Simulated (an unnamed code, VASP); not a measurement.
# Ti (Titanium) in two plane-wave programs, part 2 of 2

Wanted: the spread between two codes on one cell, functional and k mesh. The cell is taken from a series of runs on this material, whose earlier steps may have relaxed, scaled, displaced or heated it; both programs get it as it stands.

VASP 6.6.1 and the unnamed code.

So far: The starting structure; VASP: zone-centre phonons, PBEsol.

## Step 3: unnamed code: zone-centre phonons, PBEsol

Level of this step: the unnamed code beside VASP: Kohn-Sham DFT, plane waves, PBEsol (unnamed code).

The unnamed code runs on its default PAW (the set named soft_2) files.

The same cell, functional, mesh and smearing now go to the unnamed code, which takes its cutoff from its data sets.

Input file input.yaml:

```yaml
crystal:
  lattice:
    - [2.9008970787, 0.0, 0.0]
    - [-1.4504485394, 2.5122505639, 0.0]
    - [0.0, 0.0, 4.5886093295]
  atoms:
    - { symbol: Ti, position: [0.3333333333, 0.6666666667, 0.25] }
    - { symbol: Ti, position: [0.6666666667, 0.3333333333, 0.75] }
kpoints:
  mp_grid: { grid: [21, 21, 12] }
hamiltonian:
  xc: pbesol
scf:
  occupations: { method: methfessel_paxton, width: 0.2 }
output:
  eigenvalues: true
phonons:
  method: dfpt
```

Command:

```sh
dft run input.yaml --threads 8 --pin off --max-ram 14336MiB --backend cpu --events-out ev --progress --plain --runs-dir out
```

Numbers of over 12 decimals in the logs are rounded to 6 here.

What it wrote:

```text
zone centre: on kpoints.mp_grid the ground state, and the responses unless they are solved on pairs of k-points, stand on 847 of the mesh's 5292 k-points, reduced under 4 symmetry operations, with k and −k counted as one. Each operation leaves every solved displacement unchanged or reverses it
Engine: dft, aarch64-unknown-linux-gnu
Pseudopotentials: kind: paw
Pseudopotential: Ti, paw, valence charge 12, recommended cutoff 420 eV (normal), Ti.paw
Functional definition: PBEsol
  exchange = pbesol_x
  correlation = pbesol_c
Crystal: 2 atoms, lattice volume = 33.441 Å³
Basis set: ecut = 420 eV, 627 PW (Γ), exchange–correlation on 40×40×64 points (8 copies of the dense FFT grid, shifted against one another)
Bands: 16, of which v1, the nominal top of the filled ones, is band 12 counted from 1 (11 counted from 0)
Symmetry: 24 space group operations
k-points: 847 of 5292 (irreducible under 4 space group operations, time reversal used)
Non-local potential: Ti, projectors of the file, l = 0: 3, l = 1: 2, l = 2: 3, l = 3: 1
PAW form: soft (Blöchl's): semilocal exchange-correlation on the pseudo side does not see the compensation charge
PAW frozen core: Ti, regenerated for the run's functional, and the local potential with it (the file was generated under x = pbe(κ = 0.804, μ = 0.219515), c = pbe(β = 0.066725))
PAW one-centre angular grid: Ti, 590 points (default); XC on 64 Gauss nodes
Initial density: superposition of atomic densities (neutral atoms: chi_scale 0, normalization atom), corrected by the library's trained network
Initial wavefunctions: pseudopotential atomic-orbital guess
Functional: x = pbesol(κ = 0.804, μ = 0.123457), c = pbesol(β = 0.046)
SCF iter   1: F=—  HF=-4947.798206 eV  |F-HF|=—  |Δ(HF+E_count)|=         —  Δρ=8.63e-3  dr2=1.87e-2  ethr=1.77e-3  ⟨swp⟩=4.4  Hψ=118315  notcnv=0
automatic band count: the SCF goes on with 20 bands, as 16 were too few: they end inside the smearing window of the response
preconditioner: auto → none  [metal: Δε(μ)=0.009 eV  Ē_g=4.338 eV  σ=0.200 eV  W_gap=0.04  n_scr=8 (ndim 8)  ℏωp=18.2 eV  f_vac=0.000  D(μ)=1.95/eV (n_scr^D=22)  sad-step TF]
SCF iter   2: F=—  HF=-4947.793032 eV  |F-HF|=—  |Δ(HF+E_count)|=   5.17e-3  S|Δr|=    0.00e0  Δρ=4.44e-3  dr2=5.47e-3  ethr=7.80e-5  ⟨swp⟩=1.0  Hψ=23716  notcnv=0
SCF iter   3: F=—  HF=-4947.791399 eV  |F-HF|=—  |Δ(HF+E_count)|=   1.63e-3  S|Δr|=    0.00e0  Δρ=2.10e-4  dr2=6.15e-6  ethr=2.28e-5  ⟨swp⟩=3.0  Hψ=28379  notcnv=0
SCF iter   4: F=—  HF=-4947.791399 eV  |F-HF|=—  |Δ(HF+E_count)|=   5.81e-7  S|Δr|=    0.00e0  Δρ=5.66e-5  dr2=5.68e-7  ethr=2.56e-8  ⟨swp⟩=2.0  Hψ=25851  notcnv=0
SCF iter   5: F=—  HF=-4947.791399 eV  |F-HF|=—  |Δ(HF+E_count)|=   5.24e-8  S|Δr|=    0.00e0  Δρ=1.08e-5  dr2=1.20e-8  ethr=2.37e-9  ⟨swp⟩=2.9  Hψ=27397  notcnv=0
SCF iter   6: F=—  HF=-4947.791399 eV  |F-HF|=—  |Δ(HF+E_count)|=   2.30e-8  S|Δr|=    0.00e0  Δρ=1.14e-6  dr2=3.19e-10  ethr=5.01e-11  ⟨swp⟩=2.1  Hψ=19570  notcnv=0
SCF iter   7: F=-4947.791399 eV  HF=-4947.791399 eV  |F-HF|=9.09e-13  |Δ(HF+E_count)|=  5.09e-11  S|Δr|=    0.00e0  Δρ=7.30e-8  dr2=9.53e-13  ethr=1.00e-12  ⟨swp⟩=8.1  Hψ=67210  notcnv=0
SCF 1 converged in 7 iterations: F = -4947.791399 eV  dr2 = 9.53e-13
  greatest PAW one-centre occupation: 0.999 electrons in one spin orbital (limit 2), on the Ti atom at site 1 (counted from 0), in its partial waves of l = 0
DFPT response loops at Γ: preconditioner auto → Kerker (q_TF=auto, 2.582 Å⁻¹) (partly filled bands, converged f_vac=0.000); β = 1.00, the filter's whole step (`scf.mixing.beta` (0.50) is not read by the response loops under this deck's `scf.mixing.preconditioner`; to damp them name `kerker` or `kerker_dos`, under which they read `scf.mixing.beta`, and type it under 1.00, their step now; both keys bind the ground state too); Broyden in place of MSR1
SCF converged after 7 iterations
Stability not checked: this state was not tested for a lower state beside it, because cold or Methfessel-Paxton smearing, or corrected tetrahedra, fill the levels in a way that the test cannot read (fill_not_monotonic; see scf.lower_state_search)
Free energy (F): -4947.791399 eV
Harris-Foulkes:  -4947.791399 eV  (|F-HF|=9.09e-13)
Internal energy: -4947.795878 eV  (E = F + TS)
E sigma→0 (E₀):  -4947.792518 eV
Entropy (-TS):   0.004479 eV (2.240 meV/atom)
Fermi energy:    13.876099 eV
Step filling:    the computed levels leave a gap of 0.0000 eV = 0.0 smearing widths at the electron count; against every level under it full and every level over it empty, smearing changes F+E_penalty+E_count by +1.712 meV and its σ→0 estimate by +0.592 meV
--- Per-component energies (eV) ---
  E_band       = -300.083315
  E_kinetic    = 546.110508
  E_local      = -1584.529269  (includes V_loc(G=0)·N_el)
  E_nonlocal   = 18.756953
  E_hartree    = 652.231593
  E_xc         = -193.887658
  E_vxc        = -243.657509  (∫ρ·V_xc dr)
  E_paw        = -2045.106357  (= ΣΔE_a)
  E_vpaw       = -341.227435  (= ΣTr[D̂ρ^β])
  E_aug_tail   = 0.000211  (compensation charges beyond the density's cutoff)
  E_ewald      = -2341.650627
  E_core_change = 0.278769  (= ΣΔE_core)
  E_smearing   = 0.004479  (= −TS)
  E_closure    = -0.000000  (closes the sum)
  Σ components = -4947.791399   (vs F -4947.791399, Δ=0.00e0)
--- Band table (eV; the first three rows and the last of 847) ---
  k-point 0: bands = [... 8 lower, 7.5882, 11.0771, 14.6566, 14.6566, 14.7504, 14.7943, 15.1908, 15.1908, ... 4 higher]
  k-point 1: bands = [... 8 lower, 7.6494, 11.0532, 14.6229, 14.6229, 14.6381, 14.7595, 15.1553, 15.1553, ... 4 higher]
  k-point 2: bands = [... 8 lower, 7.8305, 10.9663, 14.3665, 14.5539, 14.5539, 14.6588, 15.0592, 15.0592, ... 4 higher]
  k-point 846: bands = [... 8 lower, 11.7170, 11.7170, 13.2846, 13.2846, 13.7785, 13.7785, 15.4410, 15.4410, ... 4 higher]
--- Phonons (Γ-DFPT): 2 representative perturbations + reference, on 847 of 5292 k-points (Σ response iterations 6) ---
  k mesh reduced under 4 symmetry operations, with k and −k counted as one. Each operation leaves every solved displacement unchanged or reverses it
  ASR residual: 1.270e-5 → 0.000e0 eV/Å²; symmetrization residual: 3.964e-10 eV/Å²
  ASR residual per site (eV/Å²): 1.27e-5 1.27e-5
  Γ frequencies (cm⁻¹): 0.00 0.00 0.00 127.27 127.27 192.77
  non-analytic LO–TO correction: not included (Born effective charges unavailable; polar crystals: no LO–TO splitting at Γ)
```

Run time: 34 s. Hardware: 8 threads of Arm Neoverse N1, shared host; peak memory 1.8 GiB.

## Step 4: Comparison

Known differences besides the potentials themselves: the cutoff is 420 eV in the unnamed code and 500 eV in VASP; the unnamed code makes its cores anew for this functional, VASP keeps those of its PBE data sets. Total energies have different zeros and are not compared.

Both answers:

```tsv
quantity	unnamed code	VASP	difference
optical mode 1 to 2 (cm⁻¹)	127.3	126.8	+0.40 %
optical mode 3 (cm⁻¹)	192.8	193.4	-0.32 %
```

Modes are paired by rising frequency, not by their patterns, so a pair may set unlike modes beside each other; they are those without the splitting of longitudinal modes.

## Step 5: What came out

```json
{"r.m.s. difference of the optical zone-centre modes, each program's sorted by frequency (zone-centre phonons, PBEsol)": "0.55 cm⁻¹"}
```

What this shows: The r.m.s. difference of the optical zone-centre modes, each program's sorted by frequency is 0.55 cm⁻¹ (zone-centre phonons, PBEsol). How closely two codes agree says nothing of how well the functional describes the real material.

[Lines on the potential files, build, host, timing and source positions are cut from VASP's logs without a mark.]

[Logs are printed without paths, hosts, clocks, repeated set-up lines and the standing remarks that a program may print on its own settings, such as how far it seeks lower states.]

[Hosts, paths, dates, database ids (printed as entryN), source tags and the programs' standing remarks are cut or masked in the printed files.]

[VASP runs that did not converge can be left out without a line of their own.]
